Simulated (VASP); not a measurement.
# TiOs3 (Pm-3m) in VASP: reference runs

How does TiOs3 come out in PBE? The cell is run as given and disturbed.

Everything below comes from runs of VASP 6.6.1. Logs are shortened: lines on timing, memory, paths and dates and some standing lists are left out, and cuts for length are marked.

### 1 The crystal as given

Symmetry: Pm-3m, No. 221, cubic system. The conventional cell has a = 3.888 Å, b = 3.888 Å, c = 3.888 Å, α = 90.00°, β = 90.00°, γ = 90.00°. Os (site symmetry 4/mmm) is surrounded by 8 Os at 2.75 Å and 4 Ti at 2.75 Å. Around Ti (site symmetry m-3m) lie 12 Os at 2.75 Å.

The cell comes from a database or a generator and needn't be the stable form of this composition.

### 2 Single point, PBE

Contents of INCAR:

```
PREC = Accurate
ENCUT = 520
EDIFF = 1E-7
ISMEAR = -1
SIGMA = 0.05
LREAL = F
LASPH = T
NELM = 60
ALGO = Normal
ISIF = 2
LWAVE = F
LCHARG = F
GGA = PE
NBANDS = 26
```

Contents of KPOINTS:

```
regular mesh
0
Gamma
  7 7 7
```

Contents of POSCAR:

```
TiOs3
1.0
    3.8877340000      0.0000000000      0.0000000000
    0.0000000000      3.8877340000      0.0000000000
    0.0000000000      0.0000000000      3.8877340000
Os Ti
3 1
Direct
    0.0000000000      0.5000000000      0.5000000000
    0.5000000000      0.0000000000      0.5000000000
    0.5000000000      0.5000000000      0.0000000000
    0.0000000000      0.0000000000      0.0000000000
```

Potentials or basis: VASP PAW PBE potentials, release 64 (Os, Ti_sv).

The run is started by

```console
$ cat potpaw_PBE.64/Os/POTCAR potpaw_PBE.64/Ti_sv/POTCAR > POTCAR
$ mpirun -np 1 vasp_std > vasp.out
```

OUTCAR:

```text
PREC = Accurate
   ENCUT = 520
   EDIFF = 1E-7
   ISMEAR = -1
   LREAL = F
   LASPH = T
   NELM = 60
   ISIF = 2
   GGA = PE

 ion  position               nearest neighbor table
   1  0.000  0.500  0.500-   2 2.75   3 2.75   4 2.75   3 2.75   4 2.75   2 2.75   4 2.75   4 2.75
                             2 2.75   3 2.75   3 2.75   2 2.75
   2  0.500  0.000  0.500-   1 2.75   3 2.75   4 2.75   3 2.75   4 2.75   1 2.75   3 2.75   3 2.75
                             1 2.75   4 2.75   4 2.75   1 2.75
   3  0.500  0.500  0.000-   1 2.75   2 2.75   4 2.75   1 2.75   2 2.75   2 2.75   4 2.75   2 2.75
                             1 2.75   4 2.75   1 2.75   4 2.75
   4  0.000  0.000  0.000-   1 2.75   2 2.75   3 2.75   1 2.75   2 2.75   1 2.75   3 2.75   1 2.75
                             2 2.75   3 2.75   2 2.75   3 2.75

  LATTYP: Found a simple cubic cell.
 ALAT       =     3.8877340000

  Lattice vectors:

 A1 = (   3.8877340000,   0.0000000000,   0.0000000000)
 A2 = (   0.0000000000,   3.8877340000,   0.0000000000)
 A3 = (   0.0000000000,   0.0000000000,   3.8877340000)

Analysis of symmetry for initial positions (statically):
=====================================================================
 Subroutine PRICEL returns:
 Original cell was already a primitive cell.

 Routine SETGRP: Setting up the symmetry group for a
 simple cubic supercell.

 Subroutine GETGRP returns: Found 48 space group operations
 (whereof 48 operations were pure point group operations)
 out of a pool of 48 trial point group operations.

The static configuration has the point symmetry O_h .

Analysis of symmetry for dynamics (positions and initial velocities):
=====================================================================
 Subroutine PRICEL returns:
 Original cell was already a primitive cell.

 Routine SETGRP: Setting up the symmetry group for a
 simple cubic supercell.

 Subroutine GETGRP returns: Found 48 space group operations
 (whereof 48 operations were pure point group operations)
 out of a pool of 48 trial point group operations.

The dynamic configuration has the point symmetry O_h .

 Subroutine INISYM returns: Found 48 space group operations
 (whereof 48 operations are pure point group operations),
 and found     1 'primitive' translations

----------------------------------------------------------------------------------------

                                     Primitive cell

  volume of cell :      58.7611

  direct lattice vectors                    reciprocal lattice vectors
     3.887734000  0.000000000  0.000000000     0.257219244  0.000000000  0.000000000
     0.000000000  3.887734000  0.000000000     0.000000000  0.257219244  0.000000000
     0.000000000  0.000000000  3.887734000     0.000000000  0.000000000  0.257219244

  length of vectors
     3.887734000  3.887734000  3.887734000     0.257219244  0.257219244  0.257219244

  position of ions in fractional coordinates (direct lattice)
     0.000000000  0.500000000  0.500000000
     0.500000000  0.000000000  0.500000000
     0.500000000  0.500000000  0.000000000
     0.000000000  0.000000000  0.000000000

  ion indices of the primitive-cell ions
   primitive index   ion index
                 1           1
                 2           2
                 3           3
                 4           4

----------------------------------------------------------------------------------------

 KPOINTS: regular mesh

Automatic generation of k-mesh.
 Grid dimensions read from file:
 generate k-points for:    7    7    7

 Generating k-lattice:

  Cartesian coordinates                     Fractional coordinates (reciprocal lattice)
     0.036745606  0.000000000  0.000000000     0.142857143  0.000000000  0.000000000
     0.000000000  0.036745606  0.000000000     0.000000000  0.142857143  0.000000000
     0.000000000  0.000000000  0.036745606     0.000000000  0.000000000  0.142857143

  Length of vectors
     0.036745606  0.036745606  0.036745606

  Shift w.r.t. Gamma in fractional coordinates (k-lattice)
     0.000000000  0.000000000  0.000000000

 Subroutine IBZKPT returns following result:
 ===========================================

 Found     20 irreducible k-points:

 Following reciprocal coordinates:
            Coordinates               Weight
  0.000000  0.000000  0.000000      1.000000
  0.142857  0.000000  0.000000      6.000000
  0.285714  0.000000  0.000000      6.000000
  0.428571  0.000000  0.000000      6.000000
  0.142857  0.142857  0.000000     12.000000
  0.285714  0.142857  0.000000     24.000000
[... 12 lines left out ...]
  0.428571  0.428571  0.285714     24.000000
  0.428571  0.428571  0.428571      8.000000
   k-points           NKPTS =     20   k-points in BZ     NKDIM =     20   number of bands    NBANDS=     26
   number of dos      NEDOS =    301   number of ions     NIONS =      4
   total plane-waves  NPLWV =  27000
   dimension x,y,z NGX =    30 NGY =   30 NGZ =   30
   dimension x,y,z NGXF=    60 NGYF=   60 NGZF=   60
   ions per type =               3   1
   NGX,Y,Z   is equivalent  to a cutoff of  12.83, 12.83, 12.83 a.u.
   NGXF,Y,Z  is equivalent  to a cutoff of  25.66, 25.66, 25.66 a.u.
 SYSTEM =  unknown system
   PREC   = accura    normal or accurate (medium, high low for compatibility)
   ISTART =      0    job   : 0-new  1-cont  2-samecut
   ICHARG =      2    charge: 1-file 2-atom 10-const
   ISPIN  =      1    spin polarized calculation?
   LNONCOLLINEAR =      F non collinear calculations
   LSORBIT =      F    spin-orbit coupling
   LASPH  =      T    aspherical Exc in radial PAW
   ENCUT  =  520.0 eV  38.22 Ry    6.18 a.u.   7.23  7.23  7.23*2*pi/ulx,y,z
   NELM   =     60;   NELMIN=  2; NELMDL= -5     # of ELM steps
   EDIFF  = 0.1E-06   stopping-criterion for ELM
   LREAL  =      F    real-space projection
   EDIFFG = 0.1E-05   stopping-criterion for IOM
   NSW    =      0    number of steps for IOM
   IBRION =     -1    ionic relax: 0-MD 1-quasi-New 2-CG
   NFREE  =      0    steps in history (QN), initial steepest desc. (CG)
   ISIF   =      2    stress and relaxation
   ISYM   =      2    0-nonsym 1-usesym 2-fastsym
   POTIM  = 0.5000    time-step for ionic-motion
   TEBEG  =    0.0;   TEEND  =   0.0 temperature during run
   PSTRESS=    0.0 pullay stress
   NELECT =      36.0000    total number of electrons
   NUPDOWN=      -1.0000    fix difference up-down
   EMIN   =  10.00;   EMAX   =-10.00  energy-range for DOS
   EFERMI =   0.00;   METHOD = LEGACY
   ISMEAR =    -1;   SIGMA  =   0.05  broadening in eV -4-tet -1-fermi 0-gaus
   EFERMI_NEDOS =   21; number of points for ismear=-14 and -15
   IALGO  =     38    algorithm
   IMIX   =      4    mixing-type and parameters
     AMIX     =   0.40;   BMIX     =  1.00
     AMIX_MAG =   1.60;   BMIX_MAG =  1.00
  volume/ion in A,a.u.               =      14.69        99.13
  Fermi-wavevector in a.u.,A,eV,Ry     =   1.390419  2.627511 26.303679  1.933266
  Thomas-Fermi vector in A             =   2.514356
   LORBIT       =      0    0 simple, 1 ext, 2 COOP (PROOUT), +10 PAW based schemes
   GGA     = PE    functional components
   LHFCALC =     F    Hartree Fock is set to
   AEXX    =    0.0000 exact exchange contribution
   IVDW    =     0    specifies the selected vdW correction
   LEPSILON=     F    determine dielectric tensor
   LRPA    =     F    only Hartree local field effects (RPA)
 non-spin polarized calculation
  energy-cutoff  :      520.00
  volume of cell :       58.76
 maximum number of plane-waves:      1592
 NGX is ok and might be reduce to    30
   NGX = 15   NGY = 15   NGZ = 15

 number of electron      36.0000003 magnetization

 Free energy of the ion-electron system (eV)
  ---------------------------------------------------
  ext. energy  EPLUGINS =         0.00000000
  ---------------------------------------------------
  free energy    TOTEN  =       -42.12850757 eV

  energy without entropy =      -42.08083651  energy(sigma->0) =      -42.10467204

 E-fermi :   8.6358     XC(G=0): -13.4118

 val. band max:        8.5928267978   @ k =   0.2857   0.2857   0.1429
 cond. band min:       8.6576745060   @ k =   0.4286   0.0000   0.0000
 fundamental gap:      0.0648477082
 Fermi energy:         8.6357522537

 k-point     1 :       0.0000    0.0000    0.0000
  band No.  band energies     occupation
      1     -47.7780      2.00000
      2     -24.0412      2.00000
      3     -24.0412      2.00000
      4     -24.0412      2.00000
      5      -0.6075      2.00000
      6       2.2881      2.00000
[... 18 lines left out ...]
     25      12.2448      0.00000
     26      12.8735      0.00000

 k-point     2 :       0.1429    0.0000    0.0000
  band No.  band energies     occupation
      1     -47.7775      2.00000
      2     -24.0480      2.00000
      3     -24.0425      2.00000
      4     -24.0425      2.00000
      5      -0.3189      2.00000
      6       2.4881      2.00000
[... 18 lines left out ...]
     25      12.0901      0.00000
     26      12.8731      0.00000

 k-point     3 :       0.2857    0.0000    0.0000
  band No.  band energies     occupation
      1     -47.7764      2.00000
      2     -24.0632      2.00000
      3     -24.0455      2.00000
      4     -24.0455      2.00000
      5       0.4847      2.00000
      6       2.9775      2.00000
[... 18 lines left out ...]
     25      12.0167      0.00000
     26      12.8727      0.00000

 k-point     4 :       0.4286    0.0000    0.0000
  band No.  band energies     occupation
      1     -47.7755      2.00000
      2     -24.0753      2.00000
      3     -24.0480      2.00000
      4     -24.0480      2.00000
      5       1.4978      2.00000
      6       3.1098      2.00000
[... 18 lines left out ...]
     25      12.0188      0.00000
     26      12.8727      0.00000
[... 380 lines left out ...]
      1     -47.7749      2.00000
      2     -24.0644      2.00000
      3     -24.0588      2.00000
      4     -24.0523      2.00000
      5       2.3371      2.00000
      6       3.1794      2.00000
[... 18 lines left out ...]
     25      12.0685      0.00000
     26      12.2891      0.00000

 k-point    19 :       0.4286    0.4286    0.2857
  band No.  band energies     occupation
      1     -47.7749      2.00000
      2     -24.0610      2.00000
      3     -24.0581      2.00000
      4     -24.0538      2.00000
      5       2.5279      2.00000
      6       2.9230      2.00000
[... 18 lines left out ...]
     25      12.0458      0.00000
     26      12.7607      0.00000

 k-point    20 :       0.4286    0.4286    0.4286
  band No.  band energies     occupation
      1     -47.7751      2.00000
      2     -24.0570      2.00000
      3     -24.0545      2.00000
      4     -24.0545      2.00000
      5       2.3961      2.00000
      6       2.6095      2.00000
[... 18 lines left out ...]
     25      12.1865      0.00000
     26      12.5707      0.00000

------------------------ aborting loop because EDIFF is reached ----------------------------------------

  FORCE on cell =-STRESS in cart. coord.  units (eV):
  Direction    XX          YY          ZZ          XY          YZ          ZX
  --------------------------------------------------------------------------------------
  -------------------------------------------------------------------------------------
  Total       -0.4960889     -0.4960889     -0.4960889      0.0000000      0.0000000      0.0000000
  in kB      -13.5263456    -13.5263456    -13.5263456      0.0000000      0.0000000      0.0000000
  external PRESSURE =     -13.5263456 kB  Pullay stress =       0.0000000 kB

 VOLUME and BASIS-vectors are now :
 -----------------------------------------------------------------------------
  energy-cutoff  :      520.00
  volume of cell :       58.76
      direct lattice vectors                 reciprocal lattice vectors
     3.887734000  0.000000000  0.000000000     0.257219244  0.000000000  0.000000000
     0.000000000  3.887734000  0.000000000     0.000000000  0.257219244  0.000000000
     0.000000000  0.000000000  3.887734000     0.000000000  0.000000000  0.257219244

 POSITION                                       TOTAL-FORCE (eV/Angst)
 -----------------------------------------------------------------------------------
      0.00000      1.94387      1.94387         0.000000      0.000000      0.000000
      1.94387      0.00000      1.94387         0.000000      0.000000      0.000000
      1.94387      1.94387      0.00000         0.000000      0.000000      0.000000
      0.00000      0.00000      0.00000         0.000000      0.000000      0.000000
 -----------------------------------------------------------------------------------
    total drift:                                0.000000      0.000000     -0.000000

  FREE ENERGIE OF THE ION-ELECTRON SYSTEM (eV)
  ---------------------------------------------------
  free  energy   TOTEN  =       -42.1285075686 eV

  energy  without entropy=      -42.0808365144  energy(sigma->0) =      -42.10467204
```

It took 18 s on 1 thread of Intel Xeon 6975P-C (Granite Rapids), shared host; peak memory 0.18 GiB.

What came out:

| Quantity | Value |
| --- | --- |
| Free energy | -42.1285 eV |
| Pressure | -1.4 GPa |
| Band gap on the k mesh | none (metal or under the smearing width) |

### 3 Single point, PBE (atoms moved at random, drawn with an rms of 0.05 Å)

Contents of INCAR:

```
ALGO     = Normal         # electronic algorithm
EDIFF    = 1E-7           # SCF threshold, eV
ENCUT    = 520            # plane-wave cutoff, eV
GGA      = PE             # functional
ISIF     = 2              # what is computed and relaxed
ISMEAR   = -1             # smearing method
LASPH    = T              # aspherical terms in the spheres
LCHARG   = T              # write CHGCAR
LELF     = T              # ELF
LREAL    = F              # projectors in reciprocal space
LVHAR    = T            
LWAVE    = F              # write WAVECAR
NBANDS   = 26             # bands
NELM     = 60             # most SCF steps
PREC     = Accurate       # precision mode
SIGMA    = 0.05           # smearing width, eV
```

Contents of KPOINTS:

```
k-points
0
Gamma
  7 7 7
```

Contents of POSCAR:

```
TiOs3
1.0
    3.8877340000      0.0000000000      0.0000000000
    0.0000000000      3.8877340000      0.0000000000
    0.0000000000      0.0000000000      3.8877340000
Os Ti
3 1
Direct
    0.0022490000      0.5034980000      0.4911140000
    0.4985710000     -0.0078570000      0.5057670000
    0.4914700000      0.4965600000     -0.0018520000
    0.0043810000     -0.0041970000      0.0021910000
```

Potentials or basis: VASP PAW PBE potentials, release 64 (Os, Ti_sv).

The run is started by

```console
$ cat potpaw_PBE.64/Os/POTCAR potpaw_PBE.64/Ti_sv/POTCAR > POTCAR
$ mpirun -np 1 vasp_std > vasp.out
```

Wall time 2.5 min (1 thread of Intel Xeon 6975P-C (Granite Rapids), shared host); peak memory 0.35 GiB.

The run converged. Its results:

* Free energy: -42.1064 eV
* Pressure: -1.0 GPa
* Largest force: 0.441 eV/Å
* Band gap on the k mesh: none (metal or under the smearing width)

Forces on the atoms (eV/Å):
```
Os  -0.198 -0.273  0.261
Os   0.197  0.175 -0.114
Os   0.374 -0.101 -0.022
Ti  -0.373  0.199 -0.126
```

Stress tensor (GPa, compression positive):
```
-1.06  0.08 -0.17
 0.08 -0.96 -0.14
-0.17 -0.14 -0.93
```

Levels at points of the mesh, in eV from the Fermi level:
| k point | band 16 | band 17 | band 18 | band 19 | band 20 | band 21 |
| --- | --- | --- | --- | --- | --- | --- |
| (0.00, 0.00, 0.00) | 0.99 | 2.60 | 2.96 | 3.01 | 3.13 | 3.35 |
